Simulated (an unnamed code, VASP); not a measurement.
## LaPb3: VASP beside the unnamed code

```
La Pb
1.0
     4.90600    0.00000    0.00000
     0.00000    4.90600    0.00000
     0.00000    0.00000    4.90600
La Pb
1 3
Direct
  0.00000 0.00000 0.00000
  0.00000 0.50000 0.50000
  0.50000 0.00000 0.50000
  0.50000 0.50000 0.00000
```

Alike in both runs: task single point; functional PBE; k mesh 7 × 7 × 7; occupations fermi-dirac, width 0.05 eV; no spin polarisation.

|  | VASP | unnamed code |
| --- | --- | --- |
| version | VASP 6.6.1 | unnamed code |
| potentials or method | VASP PAW PBE potentials, release 64 (La, Pb_d), cutoff 520 eV | all-electron LAPW, scalar-relativistic |

```tsv
	VASP	unnamed code	unnamed code less VASP
pressure (GPa)	2.2	2.3	+0.10
```

The unnamed code ran all-electron here, so the differences hold the error of VASP's frozen core and of both bases.

The runs have no spin-orbit coupling, so splittings on La, Pb are missing.
